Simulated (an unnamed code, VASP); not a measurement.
# CdWO4 (P2/c) in two plane-wave programs, part 2 of 2

One calculation is typed for both programs; each brings its own data sets. How far apart do they land? The cell is taken from a series of runs on this material, whose earlier steps may have relaxed, scaled, displaced or heated it; both programs get it as it stands.

VASP 6.6.1 and the unnamed code.

So far: The structure; the unnamed code: relaxation of cell and atoms, PBEsol.

### 3. VASP: relaxation of cell and atoms, PBEsol

Level of this step: PBEsol, no spin polarisation; plane waves and PAW (Cd, W, O) (VASP).

The same cell, functional and mesh now go to VASP, with its own data sets.

Lines of VASP's logs that name or quote its potential files are left out.

INCAR reads:

```
SYSTEM = CdWO4
PREC = Accurate
ENCUT = 600
EDIFF = 1E-07
NELM = 120
ISMEAR = 0
SIGMA = 0.01
LREAL = .FALSE.
ALGO = Normal
GGA = PS
NBANDS = 54
LASPH = .TRUE.
LORBIT = 11
LWAVE = .FALSE.
LCHARG = .FALSE.
ISIF = 3
IBRION = 2
NSW = 80
EDIFFG = -0.005
GGA_COMPAT = .FALSE.
NELMIN = 4
EFERMI = MIDGAP
KPAR = 2
```

POSCAR reads:

```
CdWO4
1.0
    5.0470140000      0.0000000000      0.0000000000
    0.0000000000      5.9061820000      0.0000000000
   -0.1069820000      0.0000000000      5.0881490000
Cd W O
2 2 8
Direct
    0.4999999020      0.6905010716      0.7500000491
    0.4999998999      0.3094989284      0.2499999509
    0.9999999020      0.1766650604      0.7500000491
    0.9999998999      0.8233349396      0.2499999509
    0.7988598082      0.0958666699      0.0520894730
    0.2011401897      0.0958666699      0.4479104287
    0.2011401918      0.9041331608      0.9479105270
    0.7988598061      0.9041331608      0.5520893747
    0.7573014993      0.3695485510      0.6164239687
    0.2426983005      0.3695485510      0.8835759330
    0.2426983026      0.6304514490      0.3835760313
    0.7573016995      0.6304514490      0.1164240670
```

KPOINTS reads:

```
Automatic mesh
0
Gamma
6 5 6
0 0 0
```

The projector-augmented-wave data sets are Cd, W and O (PBE family, release 64).

Command:

```console
mpirun -np 2 vasp_std
```

Numbers of over 12 decimals in the logs are rounded to 6 here.

Output:

```text
[banner, memory and clock lines left out]
running    2 mpi-ranks, on    1 nodes
 distrk:  each k-point on    1 cores,    2 groups
 distr:  one band on    1 cores,    1 groups

 POSCAR found type information on POSCAR CdW O
 POSCAR found :  3 types and      12 ions
|                                                                             |
|               ----> ADVICE to this user running VASP <----                  |
|                                                                             |
|     You enforced a specific xc type in the INCAR file but a different       |
|     [... a line on the potential file left out ...]
|     I HOPE YOU KNOW WHAT YOU ARE DOING!                                     |
|                                                                             |

 LDA part: xc-table for (Slater+PW92), standard interpolation
 POSCAR, INCAR and KPOINTS ok, starting setup
 FFT: planning ... GRIDC
 FFT: planning ... GRID_SOFT
 FFT: planning ... GRID
 WAVECAR not read
 entering main loop
       N       E                     dE             d eps       ncg     rms          rms(c)
DAV:   1     0.704779302402E+03    0.70478E+03   -0.48732E+04  6480   0.170E+03
DAV:   2    -0.482336190267E+02   -0.75301E+03   -0.71958E+03  7268   0.429E+02
DAV:   3    -0.112260421711E+03   -0.64027E+02   -0.63291E+02  7520   0.128E+02
DAV:   4    -0.113426224253E+03   -0.11658E+01   -0.11611E+01  7630   0.188E+01
DAV:   5    -0.113444521606E+03   -0.18297E-01   -0.18287E-01  7612   0.220E+00    0.742E+01
DAV:   6    -0.956043808007E+02    0.17840E+02   -0.89368E+01  8860   0.625E+01    0.229E+01
DAV:   7    -0.946345917424E+02    0.96979E+00   -0.13471E+01  8118   0.226E+01    0.251E+01
DAV:   8    -0.940154046349E+02    0.61919E+00   -0.11919E+00  8114   0.888E+00    0.252E+00
DAV:   9    -0.940132236419E+02    0.21810E-02   -0.19800E-01  7214   0.280E+00    0.566E-01
DAV:  10    -0.940159689814E+02   -0.27453E-02   -0.34939E-02  7672   0.101E+00    0.335E-01
DAV:  11    -0.940156186808E+02    0.35030E-03   -0.27506E-03  8814   0.386E-01    0.215E-01
DAV:  12    -0.940159217476E+02   -0.30307E-03   -0.95949E-04  7290   0.188E-01    0.552E-02
DAV:  13    -0.940159516471E+02   -0.29899E-04   -0.93966E-05  7932   0.777E-02    0.329E-02
DAV:  14    -0.940159557438E+02   -0.40967E-05   -0.21150E-05  8170   0.315E-02    0.150E-02
DAV:  15    -0.940159568526E+02   -0.11088E-05   -0.78036E-06  7710   0.184E-02    0.470E-03
DAV:  16    -0.940159568720E+02   -0.19379E-07   -0.11655E-06  7234   0.730E-03    0.147E-03
DAV:  17    -0.940159568684E+02    0.36043E-08   -0.56381E-08  4290   0.154E-03
   1 F= -.94015957E+02 E0= -.94015957E+02  d E =-.940160E+02
[... from here on, the cycles between the ionic steps are left out ...]
   2 F= -.94015042E+02 E0= -.94015042E+02  d E =0.914837E-03
  13 F= -.94026760E+02 E0= -.94026760E+02  d E =-.145860E-04
  14 F= -.94026789E+02 E0= -.94026789E+02  d E =-.443181E-04
  15 F= -.94026785E+02 E0= -.94026785E+02  d E =-.402990E-04
  16 F= -.94026798E+02 E0= -.94026798E+02  d E =-.530454E-04
  17 F= -.94026804E+02 E0= -.94026804E+02  d E =-.576477E-05
  18 F= -.94026816E+02 E0= -.94026816E+02  d E =-.181171E-04
  19 F= -.94026818E+02 E0= -.94026818E+02  d E =-.203624E-04
  20 F= -.94026821E+02 E0= -.94026821E+02  d E =-.230208E-04
  21 F= -.94026829E+02 E0= -.94026829E+02  d E =-.763734E-05
  22 F= -.94026830E+02 E0= -.94026830E+02  d E =-.889470E-05
 curvature:  -0.65 expect dE=-0.578E-05 dE for cont linesearch -0.615E-09
 trial: gam= 0.27993 g(F)=  0.866E-05 g(S)=  0.222E-06 ort = 0.266E-06 (trialstep = 0.392E+00)
 search vector abs. value=  0.149E-04
 bond charge predicted
       N       E                     dE             d eps       ncg     rms          rms(c)
DAV:   1    -0.940268324644E+02   -0.25626E-05   -0.89224E-04  6492   0.131E-01    0.417E-03
DAV:   2    -0.940268330965E+02   -0.63210E-06   -0.78071E-06  7524   0.144E-02    0.392E-03
DAV:   3    -0.940268330811E+02    0.15396E-07   -0.73626E-08  4250   0.160E-03    0.215E-03
DAV:   4    -0.940268330840E+02   -0.28958E-08   -0.60327E-08  3726   0.151E-03
  23 F= -.94026833E+02 E0= -.94026833E+02  d E =-.319105E-05
 ZBRENT: can't locate minimum, use default step
 trial-energy change:   -0.000003  1 .order   -0.000003   -0.000004   -0.000003
 step:   1.5693(harm=  2.5423)  dis= 0.00072  next Energy=   -94.026841 (dE=-0.114E-04)
 reached required accuracy - stopping structural energy minimisation
```

Hardware: 2 MPI ranks of Intel Xeon Platinum 8488C (Sapphire Rapids), shared host.

Parts of OUTCAR (step 3):

```text
ion  position               nearest neighbor table
   1  0.500  0.691  0.750-   7 2.22   8 2.22  11 2.28  12 2.28  10 2.40   9 2.40   2 3.40   2 3.40
                             4 3.63   4 3.63
   2  0.500  0.309  0.250-   6 2.22   5 2.22   9 2.28  10 2.28  11 2.40  12 2.40   1 3.40   1 3.40
                             3 3.63   3 3.63
   3  1.000  0.177  0.750-  10 1.80   9 1.80   5 1.92   6 1.92   7 2.14   8 2.14   4 3.29   4 3.29
                             2 3.63   2 3.63
   4  1.000  0.823  0.250-  12 1.80  11 1.80   8 1.92   7 1.92   5 2.14   6 2.14   3 3.29   3 3.29
                             1 3.63   1 3.63
   5  0.799  0.096  0.052-   3 1.92   4 2.14   2 2.22
   6  0.201  0.096  0.448-   3 1.92   4 2.14   2 2.22
   7  0.201  0.904  0.948-   4 1.92   3 2.14   1 2.22
   8  0.799  0.904  0.552-   4 1.92   3 2.14   1 2.22
   9  0.757  0.370  0.616-   3 1.80   2 2.28   1 2.40
  10  0.243  0.370  0.884-   3 1.80   2 2.28   1 2.40
  11  0.243  0.630  0.384-   4 1.80   1 2.28   2 2.40
  12  0.757  0.630  0.116-   4 1.80   1 2.28   2 2.40

  LATTYP: Found a simple monoclinic cell.
 ALAT       =     5.0470140000
 B/A-ratio  =     1.1702329338
 C/A-ratio  =     1.0083731812
 COS(beta)  =    -0.0210210748

 Subroutine GETGRP returns: Found  4 space group operations
 (whereof  2 operations were pure point group operations)

The static configuration has the point symmetry S_2 .
 The point group associated with its full space group is C_2h.

 Found     60 irreducible k-points:

   k-points           NKPTS =     60   k-points in BZ     NKDIM =     60   number of bands    NBANDS=     54

   dimension x,y,z NGX =    40 NGY =   48 NGZ =   42
   dimension x,y,z NGXF=    80 NGYF=   96 NGZF=   84

   ENCUT  =  600.0 eV  44.10 Ry    6.64 a.u.  10.08 11.80 10.16*2*pi/ulx,y,z

   NELECT =      84.0000    total number of electrons

 k-points in reciprocal lattice and weights: Automatic mesh
   0.00000000  0.00000000  0.00000000       0.006
   0.16666667  0.00000000  0.00000000       0.011
   0.33333333  0.00000000  0.00000000       0.011
   0.50000000  0.00000000  0.00000000       0.006
   0.00000000  0.20000000  0.00000000       0.011
   0.16666667  0.20000000  0.00000000       0.022
   0.33333333  0.20000000  0.00000000       0.022
   0.50000000  0.20000000  0.00000000       0.011
   0.00000000  0.40000000  0.00000000       0.011
[...]
0.33333333  0.40000000  0.50000000       0.022
   0.50000000  0.40000000  0.50000000       0.011

 average (electrostatic) potential at core
       1 -37.4920       2 -37.4920       3 -44.3915       4 -44.3916       5 -72.3957
       6 -72.3957       7 -72.3958       8 -72.3957       9 -72.6322      10 -72.6322
      11 -72.6322      12 -72.6322

 E-fermi :   2.7394

 k-point     1 :       0.0000    0.0000    0.0000
  band No.  band energies     occupation
    ...
     38       0.4553      2.00000
     39       0.5799      2.00000
     40       0.7621      2.00000
     41       0.9804      2.00000
     42       1.0227      2.00000
     43       4.5587      0.00000
     44       4.9537      0.00000
     45       4.9751      0.00000
     46       5.0785      0.00000
     47       5.3207      0.00000
    ...

 k-point     2 :       0.1667    0.0000    0.0000
  band No.  band energies     occupation
    ...
     38       0.4891      2.00000
     39       0.5385      2.00000
     40       0.7578      2.00000
     41       0.8871      2.00000
     42       0.9965      2.00000
     43       4.6354      0.00000
     44       4.9178      0.00000
     45       4.9967      0.00000
     46       5.0007      0.00000
     47       5.7200      0.00000
    ...

 k-point     3 :       0.3333    0.0000    0.0000
  band No.  band energies     occupation
    ...
     38       0.4016      2.00000
     39       0.6717      2.00000
     40       0.8330      2.00000
     41       1.0467      2.00000
     42       1.0539      2.00000
     43       4.7801      0.00000
     44       4.8039      0.00000
     45       4.9600      0.00000
     46       5.1175      0.00000
     47       5.8341      0.00000
    ...

  Total        0.0014105      0.0025552      0.0056997      0.0000000      0.0000000     -0.0018372
  in kB        0.0150351      0.0272373      0.0607565      0.0000000      0.0000000     -0.0195841
  external PRESSURE =       0.0343430 kB  Pullay stress =       0.0000000 kB

  energy-cutoff  :      600.00
  volume of cell :      150.30
      direct lattice vectors                 reciprocal lattice vectors
     5.027814633  0.000000000 -0.003089463     0.198896214  0.000000000  0.004302796
     0.000000000  5.896186294  0.000000000     0.000000000  0.169601154  0.000000000
    -0.109685195  0.000000000  5.070184890     0.000121195  0.000000000  0.197234088

 POSITION                                       TOTAL-FORCE (eV/Angst)
 -----------------------------------------------------------------------------------
      2.43164      4.07067      3.80109         0.000000     -0.004632      0.000000
      2.48649      1.82552      1.26600         0.000000      0.004632      0.000000
      4.94555      1.03457      3.79955         0.000000      0.000925     -0.000000
      5.00039      4.86161      1.26446         0.000000     -0.000925      0.000000
      4.01078      0.56319      0.27252        -0.002302      0.003666      0.000612
      0.96219      0.56319      2.25949         0.002302      0.003666     -0.000612
      0.90735      5.33300      4.79458         0.002302     -0.003666     -0.000612
      3.95594      5.33300      2.80761        -0.002302     -0.003666      0.000612
      3.73150      2.17924      3.12327        -0.000792     -0.000371     -0.001086
      1.13178      2.17924      4.47892         0.000792     -0.000371      0.001086
      1.18662      3.71695      1.94383         0.000792      0.000371      0.001086
      3.78635      3.71695      0.58817        -0.000792      0.000371     -0.001086
 -----------------------------------------------------------------------------------
    total drift:                                0.001507      0.004017     -0.001376

  FREE ENERGIE OF THE ION-ELECTRON SYSTEM (eV)
  ---------------------------------------------------
  free  energy   TOTEN  =       -94.0268330840 eV

  energy  without entropy=      -94.0268330840  energy(sigma->0) =      -94.02683308

 reached required accuracy - stopping structural energy minimisation

 total charge
# of ion       s       p       d       tot
------------------------------------------
    1        0.295   0.252   9.658  10.205
    2        0.295   0.252   9.658  10.205
    3        0.727   1.059   4.222   6.008
    4        0.727   1.059   4.222   6.008
    5        1.557   3.472   0.000   5.029
    6        1.557   3.472   0.000   5.029
    7        1.557   3.472   0.000   5.029
    8        1.557   3.472   0.000   5.029
    9        1.568   3.431   0.000   4.998
   10        1.568   3.431   0.000   4.998
   11        1.568   3.431   0.000   4.998
   12        1.568   3.431   0.000   4.998
--------------------------------------------------
tot         14.542  30.232  27.760  72.534

[... 3 further parts left out ...]
```

CONTCAR:

```
CdWO4
   1.00000000000000
     5.0278146325946498    0.0000000000000000   -0.0030894625239182
     0.0000000000000000    5.8961862936367666    0.0000000000000000
    -0.1096851948921736    0.0000000000000000    5.0701848902373472
  Cd              W               O
     2     2     8
Direct
     0.4999999019999990    0.6903895652241339    0.7500000491000023
     0.4999998998999970    0.3096104347758594    0.2499999508999977
     0.9999999019999990    0.1754644910777500    0.7500000491000023
     0.9999998998999970    0.8245355089222499    0.2499999508999977
     0.7989013776963874    0.0955175214297735    0.0542358156138697
     0.2010986202036109    0.0955175214297735    0.4457640860861311
     0.2010986223036129    0.9044823092702251    0.9457641843861302
     0.7989013755963854    0.9044823092702251    0.5542357173138706
     0.7556208953623106    0.3696010850636721    0.6164666789606051
     0.2443789044376909    0.3696010850636720    0.8835332227393956
     0.2443789065376857    0.6303989149363280    0.3835333210393950
     0.7556210955623094    0.6303989149363280    0.1164667772606043
```

This run has no spin polarisation, so a moment on W, if there is one, isn't seen. The data set W keeps the semicore shell frozen, which is cheaper and a little less accurate.

### 4. Comparison

Known differences besides the potentials themselves: fixed occupations in the unnamed code, narrow Gaussian smearing in VASP; the data sets hold 116 valence electrons in the unnamed code (on its PAW soft_1 files) and 84 in VASP; the cutoff is 420 eV in the unnamed code and 600 eV in VASP; the unnamed code makes its cores anew for this functional, VASP keeps those of its PBE data sets; the unnamed code adds a Pulay correction to the stress that steers its cell, VASP none. Total energies have different zeros and are not compared.

Both answers:

```
                                         quantity  unnamed   VASP  difference
                                      volume (Å³)  149.49  150.30     -0.54 %
edge a after relaxation, in the typed setting (Å)   5.014   5.028     -0.28 %
edge b after relaxation, in the typed setting (Å)   5.896   5.896     +0.00 %
edge c after relaxation, in the typed setting (Å)   5.058   5.071     -0.26 %
```

### 5. Outcome

- difference in volume (relaxation of cell and atoms, PBEsol): -0.54 %

**Reading.** The difference in volume is -0.54 % (relaxation of cell and atoms, PBEsol), within the 1.2 % picked in this series as the mark of a large difference, as far as the stopping tolerances let one tell. The data sets hold unlike numbers of valence electrons (116 in the unnamed code and 84 in VASP), so part of the differences may come from the potentials. How closely two codes agree says nothing of how well the functional describes the real material.

[Lines on the potential files, build, host, timing and source positions are cut from VASP's logs without a mark.]

[Logs are printed without paths, hosts, clocks, repeated set-up lines and the standing remarks that a program may print on its own settings, such as how far it seeks lower states.]

[Hosts, paths, dates, database ids (printed as entryN), source tags and the programs' standing remarks are cut or masked in the printed files.]

[VASP runs that did not converge can be left out without a line of their own.]
